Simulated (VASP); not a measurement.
Set up this calculation in VASP 6.6.1, as the native input.

```
Task                   : single point
Functional             : PBE
Potentials or basis    : VASP PAW PBE potentials, release 64 (Sn_d, Ir)
Cutoff                 : 520 eV
k mesh                 : 2 × 2 × 3
Occupations            : fermi-dirac, width 0.05 eV
Spin                   : no spin polarisation
Dipole correction      : no
Further INCAR settings : LREAL = Auto; ALGO = Fast; EDIFF = 1e-06; NBANDS = 98
```

The structure of Sn7Ir8 (a cell with a defect) lies in POSCAR:

```
Sn7Ir8
1.0
    7.9667443400      0.0000000100      0.0000000000
   -3.9833721800      6.8994007600      0.0000000000
    0.0000000000      0.0000000000      5.5607074800
Sn Ir
7 8
Direct
    0.1508802656      0.3164154503      0.2693623078
    0.4913236802      0.2761344153      0.7411675609
    0.1693784812      0.8052993574      0.2508071149
    0.2949655678      0.6922040280      0.7480422257
    0.6461793426      0.3682921288      0.2445776918
    0.8467126565      0.1351978272      0.7519944207
    0.7168956351      0.8606951820      0.2309540656
    0.0503815906      0.0018592918     -0.0183674470
    0.0313766316     -0.0148872350      0.5191974241
   -0.0294131681      0.4696525268     -0.0010165973
   -0.0399696637      0.4729206367      0.5133123816
    0.5126551275      0.0166410097      0.0068413957
    0.5211541921      0.0112638760      0.4881215223
    0.4698875950      0.5335251746      0.0028032404
    0.4889061487      0.5519015531      0.5014223478
```

The input as run:

INCAR

```
SYSTEM = Sn7Ir8
PREC = Accurate ; ENCUT = 520
EDIFF = 1E-6 ; ISMEAR = -1
SIGMA = 0.05 ; LREAL = Auto
LASPH = .TRUE. ; NELM = 60
ALGO = Fast ; ISIF = 2
LWAVE = .FALSE. ; LCHARG = .FALSE.
GGA = PE ; NBANDS = 98
```

KPOINTS

```
Automatic mesh
0
G
  2 2 3
  0 0 0
```

Potentials or basis: VASP PAW PBE potentials, release 64 (Sn_d, Ir).

Run with:

```console
$ cat potpaw_PBE.64/Sn_d/POTCAR potpaw_PBE.64/Ir/POTCAR > POTCAR
$ mpirun -np 1 vasp_std > vasp.out
```

It gave:

```yaml
Pressure: 1.5 GPa
Largest_force: 1.214 eV/Å
Band_gap_on_the_k_mesh: none (metal or under the smearing width)
```

Caveat: the k mesh is coarse (spacing up to 0.46 Å⁻¹), so the values aren't converged.

Run time: 5.6 min on 1 thread of AMD EPYC 9R45 96-Core Processor (Zen 5), on a shared host, peak memory 0.43 GiB.
